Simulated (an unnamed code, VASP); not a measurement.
# ScF3 in two plane-wave programs, part 2 of 2

One calculation is typed for both programs; each brings its own data sets and cutoff. How far apart do they land?  The cell comes out of the VASP series on this material, whose earlier steps may have relaxed, scaled or displaced it; both programs get it as it stands.

VASP 6.6.1 and the unnamed code.

So far. Step 4 (Comparison): The walks stopped with 0.00 GPa left in the unnamed code and -0.02 GPa in VASP; each walk ends within a tolerance, so the volume difference is uncertain by about these residues over the bulk modulus, most in soft cells.

**5. The unnamed code: relaxation of cell and atoms, PBE with D3(BJ)**

Level of this step: the unnamed code beside VASP: Kohn-Sham DFT, plane waves, PBE with D3(BJ) (unnamed code).

The relaxed volume is the usual yardstick between codes: its relative difference is about their pressure difference at one cell divided by the bulk modulus. The cell compared in this pair holds 66.54 Å³, against 63.18 Å³ for the pair before.

input.yaml

```yaml
crystal:
  lattice:
    - [4.0521798115, 0.0, 0.0]
    - [0.0, 4.0521798115, 0.0]
    - [0.0, 0.0, 4.0521798115]
  atoms:
    - { symbol: Sc, position: [0.0, 0.0, 0.0] }
    - { symbol: F, position: [0.0, 0.0, 0.5] }
    - { symbol: F, position: [0.0, 0.5, 0.0] }
    - { symbol: F, position: [0.5, 0.0, 0.0] }
hamiltonian:
  xc: pbe
  pseudopotentials: { kind: paw }
  dispersion: d3bj
kpoints:
  mp_grid: { grid: [6, 6, 6] }
scf:
  occupations: { method: gaussian, width: 0.03 }
relax:
  f_tol: 0.01
  max_steps: 60
  cell: { stress_tol: 0.05 }
output:
  forces: true
  stress: true
```

Command:

```console
$ dft run input.yaml --threads 4 --pin off --max-ram 9216MiB --backend cpu --events-out ev --progress --plain --runs-dir out
```

Numbers of over 12 decimals in the logs are rounded to 6 here.

The log of the run:

```text
[...]
Crystal: 4 atoms, lattice volume = 66.537 Å³
Basis set: ecut = 420 eV, 1309 PW (Γ), exchange–correlation on 60×60×60 points (8 copies of the dense FFT grid, shifted against one another)
Bands: 20, of which v1, the nominal top of the filled ones, is band 16 counted from 1 (15 counted from 0)
Symmetry: 48 space group operations
[...]
k-points: 20 of 216
[...]
-0.000000      -0.000000      -0.018805
  P = ⅓ Tr σ = -0.0188 GPa (-0.188 kbar)
--- Relaxed structure (3 steps of the walk, 3 accepted, 1 SCFs on fresh bases) ---
[...]
cell:  # Å, volume = 66.3664 Å³
    - [4.048705, 0, 0]
    - [0, 4.048705, 0.0]
    - [0, 0.0, 4.048705]
  atoms:
    - { symbol: Sc, position: [0, 0, 0] }
    - { symbol: F, position: [0, 0, 0.5] }
    - { symbol: F, position: [0, 0.5, 0] }
    - { symbol: F, position: [0.5, 0, 0] }
[key lines of the parts left out:]
SCF converged after 7 iterations
Free energy (F): -4568.827680 eV
Fermi energy:    2.674043 eV
```

It took 0.71 s on 4 threads of AMD EPYC 9R45 (Zen 5), shared host; peak memory 0.51 GiB; 2 s of CPU time.

**6. VASP: relaxation of cell and atoms, PBE with D3(BJ)**

The same cell, functional, mesh and smearing now go to VASP, with its own data sets and cutoff.

INCAR

```
SYSTEM = ScF3
PREC = Accurate
ENCUT = 520
EDIFF = 1E-06
NELM = 100
ISMEAR = 0
SIGMA = 0.03
LREAL = .FALSE.
ALGO = Normal
GGA = PE
IVDW = 12
NBANDS = 22
LORBIT = 11
LWAVE = .FALSE.
LCHARG = .FALSE.
KPAR = 4
IBRION = 2
NSW = 50
ISIF = 3
EDIFFG = -0.004
```

POSCAR

```
ScF3
1.0
    4.0521798115      0.0000000000      0.0000000000
    0.0000000000      4.0521798115      0.0000000000
    0.0000000000      0.0000000000      4.0521798115
Sc F
1 3
Direct
    0.0000000000      0.0000000000      0.0000000000
    0.0000000000      0.0000000000      0.5000000000
    0.0000000000      0.5000000000      0.0000000000
    0.5000000000      0.0000000000      0.0000000000
```

KPOINTS

```
Automatic mesh
0
Gamma
6 6 6
0 0 0
```

Potentials, in the order of the species: Sc_sv and F (PBE family, release 64).

Command:

```console
$ mpirun -np 4 vasp_std
```

The log of the run:

```text
[banner, memory and clock lines left out]
running    4 mpi-ranks, on    1 nodes
[...]
LDA part: xc-table for (Slater+PW92), standard interpolation
 POSCAR, INCAR and KPOINTS ok, starting setup
[...]
entering main loop
       N       E                     dE             d eps       ncg     rms          rms(c)
DAV:   1     0.426398624967E+03    0.42640E+03   -0.15562E+04   880   0.148E+03
DAV:   2     0.119290489428E+02   -0.41447E+03   -0.40000E+03  1146   0.457E+02
DAV:   3    -0.309329896240E+02   -0.42862E+02   -0.42074E+02  1228   0.166E+02
DAV:   4    -0.322890030254E+02   -0.13560E+01   -0.13541E+01  1132   0.273E+01
[...]
DAV:  13    -0.275432591969E+02   -0.20114E-05   -0.55650E-05   950   0.639E-02    0.137E-02
DAV:  14    -0.275432562575E+02    0.29395E-05   -0.67117E-06  1264   0.449E-02    0.277E-03
DAV:  15    -0.275432563534E+02   -0.95970E-07   -0.10524E-06   566   0.899E-03
   1 F= -.27908943E+02 E0= -.27908943E+02  d E =-.279089E+02
[...]
DAV:   3    -0.275446632155E+02    0.25642E-03   -0.44077E-04  1098   0.397E-01    0.478E-02
DAV:   4    -0.275446206564E+02    0.42559E-04   -0.97591E-05  1232   0.124E-01    0.189E-02
DAV:   5    -0.275446154429E+02    0.52135E-05   -0.11247E-05   960   0.312E-02    0.364E-03
DAV:   6    -0.275446149698E+02    0.47306E-06   -0.76318E-07   596   0.131E-02
   2 F= -.27909024E+02 E0= -.27909024E+02  d E =-.814350E-04
 trial-energy change:   -0.000081  1 .order   -0.000074   -0.000270    0.000122
 step:   0.7120(harm=  0.6886)  dis= 0.00000  next Energy=   -27.909042 (dE=-0.989E-04)
[...]
N       E                     dE             d eps       ncg     rms          rms(c)
DAV:   1    -0.275445017089E+02    0.11373E-03   -0.57820E-03  1052   0.760E-01    0.132E-01
DAV:   2    -0.275442869932E+02    0.21472E-03   -0.89411E-04  1006   0.224E-01    0.375E-02
DAV:   3    -0.275442654372E+02    0.21556E-04   -0.37163E-05  1104   0.115E-01    0.137E-02
DAV:   4    -0.275442625089E+02    0.29283E-05   -0.72786E-06  1002   0.358E-02    0.621E-03
DAV:   5    -0.275442634858E+02   -0.97688E-06   -0.27741E-06   736   0.139E-02
   3 F= -.27909040E+02 E0= -.27909040E+02  d E =-.973694E-04
[...]
reached required accuracy - stopping structural energy minimisation
```

Parts of OUTCAR (step 6):

```text
 Edisp (eV)   -0.36441

 Edisp (eV)   -0.36478

  Total       0.01005     0.01005     0.01005     0.00000     0.00000    -0.00000
  in kB       0.24141     0.24141     0.24141     0.00000     0.00000    -0.00000
  external pressure =        0.24 kB  Pullay stress =        0.00 kB

 POSITION                                       TOTAL-FORCE (eV/Angst)
 -----------------------------------------------------------------------------------
      0.00000      0.00000      0.00000         0.000000     -0.000000      0.000000
      0.00000      0.00000      2.02759         0.000000      0.000000      0.000000
     -0.00000      2.02759      0.00000        -0.000000     -0.000000      0.000000
      2.02759      0.00000      0.00000         0.000000     -0.000000      0.000000
 -----------------------------------------------------------------------------------
    total drift:                               -0.000000      0.000000      0.000000

  FREE ENERGIE OF THE ION-ELECTRON SYSTEM (eV)
  ---------------------------------------------------
  free  energy   TOTEN  =       -27.9090403445 eV

  energy  without entropy=      -27.9090403445  energy(sigma->0) =      -27.90904034

[... 2 parts as in an earlier step ...]

[... 2 further parts left out ...]
[key lines of the parts left out:]
E-fermi :  -3.3499
```

**7. Side by side**

What differs besides the data sets and the points named for the pairs above, as far as they apply: VASP leaves aspherical gradient terms in its spheres out (LASPH is not set), the unnamed code keeps them. Total energies have different zeros and are not compared.

The two programs side by side:

```tsv
quantity	unnamed code	VASP	difference
volume (Å³)	66.37	66.69	-0.48 %
edge a after relaxation, in the typed setting (Å)	4.049	4.055	-0.16 %
```

The walks stopped with -0.02 GPa left in the unnamed code and 0.02 GPa in VASP; each walk ends within a tolerance, so the volume difference is uncertain by about these residues over the bulk modulus, most in soft cells.

**8. Summary of results**

```json
{"difference in volume (relaxation of cell and atoms, LDA)": "-0.70 %", "difference in volume (relaxation of cell and atoms, PBE with D3(BJ))": "-0.48 %"}
```

What this shows: The difference in volume is -0.70 % (relaxation of cell and atoms, LDA), within the 1.2 % picked in this series as the mark of a large difference, as far as the stopping tolerances let one tell. How closely two codes agree says nothing of how well the functional describes the real material.

[Lines on the potential files, build, host, timing and source positions are cut from VASP's logs without a mark.]

[Logs are printed without paths, hosts, clocks, repeated set-up lines and the standing remarks that a program may print on its own settings, such as how far it seeks lower states.]

[Hosts, paths, dates, database ids (printed as entryN), source tags and the programs' standing remarks are cut or masked in the printed files.]
